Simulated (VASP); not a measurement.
# PS (C2/m) in VASP: a series of runs

PS is run at these levels: PBEsol; tasks: single point.

All numbers are computed with VASP 6.6.1; they aren't measurements. Logs are shortened: lines on timing, memory, paths and dates and some standing lists are left out, and cuts for length are marked.

## 1. The cell of the first run

The structure is monoclinic, space group C2/m (No. 12). Conventional cell: a = 4.944 Å, b = 4.870 Å, c = 9.595 Å, α = 90.00°, β = 98.63°, γ = 90.00°. Within 3.1 Å of P (site symmetry m) lie 5 S at 2.35 to 2.66 Å. S (site symmetry m) has 5 P at 2.35 to 2.66 Å and 8 S at 3.17 to 3.47 Å within 3.5 Å.

## 2. Single point, PBEsol (an element replaced by another)

INCAR

```
  PREC = Accurate
  ENCUT = 520
  EDIFF = 1E-6
  ISMEAR = 0
  SIGMA = 0.1
  LREAL = F
  LASPH = T
  NELM = 100
  ALGO = Normal
  ISIF = 2
  LWAVE = F
  LCHARG = F
  GGA = PS
  NBANDS = 19
```

KPOINTS

```
regular mesh
0
Gamma
  6 6 2
```

POSCAR

```
PS
1.0
    2.4721414907     -2.4351588928      0.0000000000
    2.4721414907      2.4351588928      0.0000000000
   -1.4398892125      0.0000000000      9.4863680543
P S
2 2
Direct
    0.1891750000      0.1891750000      0.3427090000
    0.8108250000      0.8108250000      0.6572910000
    0.7336090000      0.7336090000      0.3855950000
    0.2663910000      0.2663910000      0.6144050000
```

Potentials or basis: VASP PAW PBE potentials, release 64 (P, S).

Run with:

```
cat potpaw_PBE.64/P/POTCAR potpaw_PBE.64/S/POTCAR > POTCAR
mpirun -np 1 vasp_std > vasp.out
```

OUTCAR:

```text
PREC = Accurate
   ENCUT = 520
   EDIFF = 1E-6
   ISMEAR = 0
   LREAL = F
   LASPH = T
   NELM = 100
   ISIF = 2
   GGA = PS

 ion  position               nearest neighbor table
   1  0.189  0.189  0.343-   3 2.35   3 2.47   3 2.47   4 2.58   3 2.66
   2  0.811  0.811  0.657-   4 2.35   4 2.47   4 2.47   3 2.58   4 2.66
   3  0.734  0.734  0.386-   1 2.35   1 2.47   1 2.47   2 2.58   1 2.66
   4  0.266  0.266  0.614-   2 2.35   2 2.47   2 2.47   1 2.58   2 2.66

  LATTYP: Found a base centered monoclinic cell.
 ALAT       =     4.9442829814
 B/A-ratio  =     0.9850402584
 C/A-ratio  =     1.9406297524
 COS(beta)  =    -0.1500662650

  Lattice vectors:

 A1 = (   2.4721414907,  -2.4351588928,   0.0000000000)
 A2 = (   2.4721414907,   2.4351588928,   0.0000000000)
 A3 = (  -1.4398892125,   0.0000000000,   9.4863680543)

Analysis of symmetry for initial positions (statically):
=====================================================================
 Subroutine PRICEL returns:
 Original cell was already a primitive cell.

 Routine SETGRP: Setting up the symmetry group for a
 base centered monoclinic supercell.

 Subroutine GETGRP returns: Found  4 space group operations
 (whereof  4 operations were pure point group operations)
 out of a pool of  4 trial point group operations.

The static configuration has the point symmetry C_2h.

Analysis of symmetry for dynamics (positions and initial velocities):
=====================================================================
 Subroutine PRICEL returns:
 Original cell was already a primitive cell.

 Routine SETGRP: Setting up the symmetry group for a
 base centered monoclinic supercell.

 Subroutine GETGRP returns: Found  4 space group operations
 (whereof  4 operations were pure point group operations)
 out of a pool of  4 trial point group operations.

The dynamic configuration has the point symmetry C_2h.

 Subroutine INISYM returns: Found  4 space group operations
 (whereof  4 operations are pure point group operations),
 and found     1 'primitive' translations

----------------------------------------------------------------------------------------

                                     Primitive cell

  volume of cell :     114.2170

  direct lattice vectors                    reciprocal lattice vectors
     2.472141491 -2.435158893  0.000000000     0.202253796 -0.205325411  0.030699110
     2.472141491  2.435158893  0.000000000     0.202253796  0.205325411  0.030699110
    -1.439889213  0.000000000  9.486368054     0.000000000  0.000000000  0.105414421

  length of vectors
     3.470083916  3.470083916  9.595022658     0.289840573  0.289840573  0.105414421

  position of ions in fractional coordinates (direct lattice)
     0.189175000  0.189175000  0.342709000
     0.810825000  0.810825000  0.657291000
     0.733609000  0.733609000  0.385595000
     0.266391000  0.266391000  0.614405000

  ion indices of the primitive-cell ions
   primitive index   ion index
                 1           1
                 2           2
                 3           3
                 4           4

----------------------------------------------------------------------------------------

 KPOINTS: regular mesh

Automatic generation of k-mesh.
 Grid dimensions read from file:
 generate k-points for:    6    6    2

 Generating k-lattice:

  Cartesian coordinates                     Fractional coordinates (reciprocal lattice)
     0.033708966 -0.034220902  0.005116518     0.166666667  0.000000000  0.000000000
     0.033708966  0.034220902  0.005116518     0.000000000  0.166666667  0.000000000
     0.000000000  0.000000000  0.052707211     0.000000000  0.000000000  0.500000000

  Length of vectors
     0.048306762  0.048306762  0.052707211

  Shift w.r.t. Gamma in fractional coordinates (k-lattice)
     0.000000000  0.000000000  0.000000000

 Subroutine IBZKPT returns following result:
 ===========================================

 Found     26 irreducible k-points:

 Following reciprocal coordinates:
            Coordinates               Weight
  0.000000  0.000000  0.000000      1.000000
  0.166667  0.000000 -0.000000      4.000000
  0.333333 -0.000000 -0.000000      4.000000
  0.500000  0.000000  0.000000      2.000000
  0.166667  0.166667 -0.000000      2.000000
  0.333333  0.166667 -0.000000      4.000000
[... 16 lines left out ...]
  0.333333  0.333333  0.500000      2.000000
  0.500000  0.333333  0.500000      4.000000
 [... further k-points ...]
   k-points           NKPTS =     26   k-points in BZ     NKDIM =     26   number of bands    NBANDS=     19
   number of dos      NEDOS =    301   number of ions     NIONS =      4
   total plane-waves  NPLWV =  56448
   dimension x,y,z NGX =    28 NGY =   28 NGZ =   72
   dimension x,y,z NGXF=    56 NGYF=   56 NGZF=  144
   ions per type =               2   2
   NGX,Y,Z   is equivalent  to a cutoff of  13.41, 13.41, 12.47 a.u.
   NGXF,Y,Z  is equivalent  to a cutoff of  26.83, 26.83, 24.95 a.u.
 SYSTEM =  unknown system
   PREC   = accura    normal or accurate (medium, high low for compatibility)
   ISTART =      0    job   : 0-new  1-cont  2-samecut
   ICHARG =      2    charge: 1-file 2-atom 10-const
   ISPIN  =      1    spin polarized calculation?
   LNONCOLLINEAR =      F non collinear calculations
   LSORBIT =      F    spin-orbit coupling
   LASPH  =      T    aspherical Exc in radial PAW
   ENCUT  =  520.0 eV  38.22 Ry    6.18 a.u.   6.45  6.45 17.84*2*pi/ulx,y,z
   NELM   =    100;   NELMIN=  2; NELMDL= -5     # of ELM steps
   EDIFF  = 0.1E-05   stopping-criterion for ELM
   LREAL  =      F    real-space projection
   EDIFFG = 0.1E-04   stopping-criterion for IOM
   NSW    =      0    number of steps for IOM
   IBRION =     -1    ionic relax: 0-MD 1-quasi-New 2-CG
   NFREE  =      0    steps in history (QN), initial steepest desc. (CG)
   ISIF   =      2    stress and relaxation
   ISYM   =      2    0-nonsym 1-usesym 2-fastsym
   POTIM  = 0.5000    time-step for ionic-motion
   TEBEG  =    0.0;   TEEND  =   0.0 temperature during run
   PSTRESS=    0.0 pullay stress
   NELECT =      22.0000    total number of electrons
   NUPDOWN=      -1.0000    fix difference up-down
   EMIN   =  10.00;   EMAX   =-10.00  energy-range for DOS
   EFERMI =   0.00;   METHOD = LEGACY
   ISMEAR =     0;   SIGMA  =   0.10  broadening in eV -4-tet -1-fermi 0-gaus
   EFERMI_NEDOS =   21; number of points for ismear=-14 and -15
   IALGO  =     38    algorithm
   IMIX   =      4    mixing-type and parameters
     AMIX     =   0.40;   BMIX     =  1.00
     AMIX_MAG =   1.60;   BMIX_MAG =  1.00
  volume/ion in A,a.u.               =      28.55       192.69
  Fermi-wavevector in a.u.,A,eV,Ry     =   0.945451  1.786643 12.161934  0.893877
  Thomas-Fermi vector in A             =   2.073353
   LORBIT       =      0    0 simple, 1 ext, 2 COOP (PROOUT), +10 PAW based schemes
   GGA     = PS    functional components
   LHFCALC =     F    Hartree Fock is set to
   AEXX    =    0.0000 exact exchange contribution
   IVDW    =     0    specifies the selected vdW correction
   LEPSILON=     F    determine dielectric tensor
   LRPA    =     F    only Hartree local field effects (RPA)
 non-spin polarized calculation
 Gauss-broadening in eV      SIGMA  =   0.10
  energy-cutoff  :      520.00
  volume of cell :      114.22
 maximum number of plane-waves:      3105
 NGX is ok and might be reduce to    28
   NGX = 13   NGY = 13   NGZ = 35

 number of electron      21.9999998 magnetization

 Free energy of the ion-electron system (eV)
  ---------------------------------------------------
  ext. energy  EPLUGINS =         0.00000000
  ---------------------------------------------------
  free energy    TOTEN  =       -18.68540355 eV

  energy without entropy =      -18.67319645  energy(sigma->0) =      -18.67930000

 E-fermi :   2.7704     XC(G=0):  -7.3562

 val. band max:        2.7629758043   @ k =   0.3333  -0.0000  -0.0000
 cond. band min:       2.8427534130   @ k =  -0.1667   0.1667   0.0000
 fundamental gap:      0.0797776087
 Fermi energy:         2.7703772385

 k-point     1 :       0.0000    0.0000    0.0000
  band No.  band energies     occupation
      1     -14.0773      2.00000
      2     -12.3333      2.00000
      3      -5.7518      2.00000
      4      -4.6323      2.00000
      5      -2.9651      2.00000
      6      -2.7122      2.00000
[... 11 lines left out ...]
     18       7.3101      0.00000
     19       7.5905      0.00000

 k-point     2 :       0.1667    0.0000   -0.0000
  band No.  band energies     occupation
      1     -13.7989      2.00000
      2     -12.0880      2.00000
      3      -6.9266      2.00000
      4      -5.1709      2.00000
      5      -3.8065      2.00000
      6      -2.3849      2.00000
[... 11 lines left out ...]
     18       7.2728      0.00000
     19       7.9216      0.00000

 k-point     3 :       0.3333   -0.0000   -0.0000
  band No.  band energies     occupation
      1     -13.0057      2.00000
      2     -11.5193      2.00000
      3      -8.6886      2.00000
      4      -7.1418      2.00000
      5      -3.2161      2.00000
      6      -1.6233      2.00000
[... 11 lines left out ...]
     18       9.3075      0.00000
     19       9.4177      0.00000

 k-point     4 :       0.5000    0.0000    0.0000
  band No.  band energies     occupation
      1     -12.1367      2.00000
      2     -11.5514      2.00000
      3      -9.1182      2.00000
      4      -8.4827      2.00000
      5      -2.2906      2.00000
      6      -1.6126      2.00000
[... 11 lines left out ...]
     18       8.7374      0.00000
     19      10.6151      0.00000

 k-point     5 :       0.1667    0.1667   -0.0000
  band No.  band energies     occupation
      1     -13.5370      2.00000
      2     -11.8606      2.00000
      3      -7.2823      2.00000
      4      -5.4923      2.00000
      5      -3.7490      2.00000
      6      -3.6138      2.00000
[... 11 lines left out ...]
     18       7.7058      0.00000
     19       8.6031      0.00000

 k-point     6 :       0.3333    0.1667   -0.0000
  band No.  band energies     occupation
      1     -12.7742      2.00000
      2     -11.3316      2.00000
      3      -8.4885      2.00000
      4      -6.9690      2.00000
      5      -3.6686      2.00000
      6      -3.0206      2.00000
[... 11 lines left out ...]
     18       8.7918      0.00000
     19      10.1512      0.00000

 k-point     7 :       0.5000    0.1667   -0.0000
  band No.  band energies     occupation
      1     -11.9206      2.00000
      2     -11.3757      2.00000
      3      -8.8382      2.00000
      4      -8.2404      2.00000
      5      -2.9260      2.00000
      6      -2.3750      2.00000
[... 11 lines left out ...]
     18       8.7714      0.00000
     19       9.4404      0.00000

 k-point     8 :      -0.3333    0.1667   -0.0000
  band No.  band energies     occupation
      1     -12.7323      2.00000
      2     -11.3215      2.00000
      3      -8.5657      2.00000
      4      -7.0803      2.00000
      5      -3.7319      2.00000
      6      -2.9770      2.00000
[... 256 lines left out ...]
 k-point    20 :       0.5000    0.1667    0.5000
  band No.  band energies     occupation
      1     -11.9206      2.00000
      2     -11.3756      2.00000
      3      -8.8385      2.00000
      4      -8.2403      2.00000
      5      -2.9259      2.00000
      6      -2.3744      2.00000
[... 11 lines left out ...]
     18       8.7239      0.00000
     19       9.5301      0.00000

 k-point    21 :      -0.3333    0.1667    0.5000
  band No.  band energies     occupation
      1     -12.7322      2.00000
      2     -11.3216      2.00000
      3      -8.5660      2.00000
      4      -7.0801      2.00000
      5      -3.7320      2.00000
      6      -2.9724      2.00000
[... 11 lines left out ...]
     18       8.5822      0.00000
     19       9.1425      0.00000

 k-point    22 :      -0.1667    0.1667    0.5000
  band No.  band energies     occupation
      1     -13.5149      2.00000
      2     -11.8454      2.00000
      3      -7.4013      2.00000
      4      -5.6189      2.00000
      5      -3.7260      2.00000
      6      -3.5871      2.00000
[... 11 lines left out ...]
     18       7.6284      0.00000
     19       8.6768      0.00000

 k-point    23 :       0.3333    0.3333    0.5000
  band No.  band energies     occupation
      1     -12.0986      2.00000
      2     -10.9327      2.00000
      3      -8.2277      2.00000
      4      -6.9787      2.00000
      5      -5.1069      2.00000
      6      -3.6848      2.00000
[... 11 lines left out ...]
     18       9.0542      0.00000
     19      10.0190      0.00000

 k-point    24 :       0.5000    0.3333    0.5000
  band No.  band energies     occupation
      1     -11.3689      2.00000
      2     -10.9876      2.00000
      3      -8.0603      2.00000
      4      -7.6292      2.00000
      5      -4.9274      2.00000
      6      -4.2267      2.00000
[... 11 lines left out ...]
     18       9.5949      0.00000
     19       9.7804      0.00000

 [... further k-points ...]
[... 5 lines left out ...]
  --------------------------------------------------------------------------------------
  -------------------------------------------------------------------------------------
  Total       -3.6496590     -2.3600129     -0.1550392      0.0000000      0.0000000      0.9135463
  in kB      -51.1955569    -33.1050590     -2.1748106      0.0000000      0.0000000     12.8147622
  external PRESSURE =     -28.8251422 kB  Pullay stress =       0.0000000 kB

 VOLUME and BASIS-vectors are now :
 -----------------------------------------------------------------------------
  energy-cutoff  :      520.00
  volume of cell :      114.22
      direct lattice vectors                 reciprocal lattice vectors
     2.472141491 -2.435158893  0.000000000     0.202253796 -0.205325411  0.030699110
     2.472141491  2.435158893  0.000000000     0.202253796  0.205325411  0.030699110
    -1.439889213  0.000000000  9.486368054     0.000000000  0.000000000  0.105414421

 POSITION                                       TOTAL-FORCE (eV/Angst)
 -----------------------------------------------------------------------------------
      0.44187      0.00000      3.25106        -0.536648      0.000000      0.578754
      3.06252      0.00000      6.23530         0.536648      0.000000     -0.578754
      3.07196      0.00000      3.65790         0.316012      0.000000     -0.738331
      0.43244      0.00000      5.82847        -0.316012      0.000000      0.738331
 -----------------------------------------------------------------------------------
    total drift:                                0.000000      0.000000     -0.000000

  FREE ENERGIE OF THE ION-ELECTRON SYSTEM (eV)
  ---------------------------------------------------
  free  energy   TOTEN  =       -18.6854035473 eV

  energy  without entropy=      -18.6731964539  energy(sigma->0) =      -18.67930000
```

It took 31 s on 1 thread of Intel Xeon Platinum 8488C (Sapphire Rapids), shared host; peak memory 0.23 GiB.

Results:

- Free energy: -18.6854 eV
- Pressure: -2.9 GPa
- Largest force: 0.803 eV/Å
- Band gap on the k mesh: zero (bands 11 and 12 overlap by 1.25 eV)

Forces on the atoms (eV/Å):
```
P   -0.537  0.000  0.579
P    0.537  0.000 -0.579
S    0.316  0.000 -0.738
S   -0.316  0.000  0.738
```

Levels at points of the mesh, in eV from the Fermi level:
```tsv
k point	band 7	band 8	band 9	band 10	band 11	band 12	band 13	band 14	band 15	band 16
(0.00, 0.00, 0.00)	-5.37	-4.21	-4.11	-2.08	-0.83	1.50	1.90	2.91	3.54	4.07
(0.50, 0.00, 0.00)	-3.65	-2.99	-2.14	-1.74	-0.98	-0.44	0.21	0.35	0.74	1.01
(0.50, 0.50, 0.00)	-6.95	-6.67	-3.78	-3.75	0.81	0.83	2.15	2.21	4.43	4.49
(0.00, 0.00, 0.50)	-5.37	-4.21	-4.11	-2.14	-0.83	1.50	2.31	2.90	3.54	4.07
(0.50, 0.00, 0.50)	-3.65	-2.99	-2.15	-1.74	-0.98	-0.44	0.20	0.36	0.73	1.00
(0.50, 0.50, 0.50)	-6.95	-6.67	-3.78	-3.75	0.81	0.81	2.17	2.20	4.44	4.45
```

Caveat: the cell differs from its parent crystal (an element replaced by another); the PAW data sets were made with another functional, which shifts forces and pressure a little.

(Continued in part 2 of 2.)
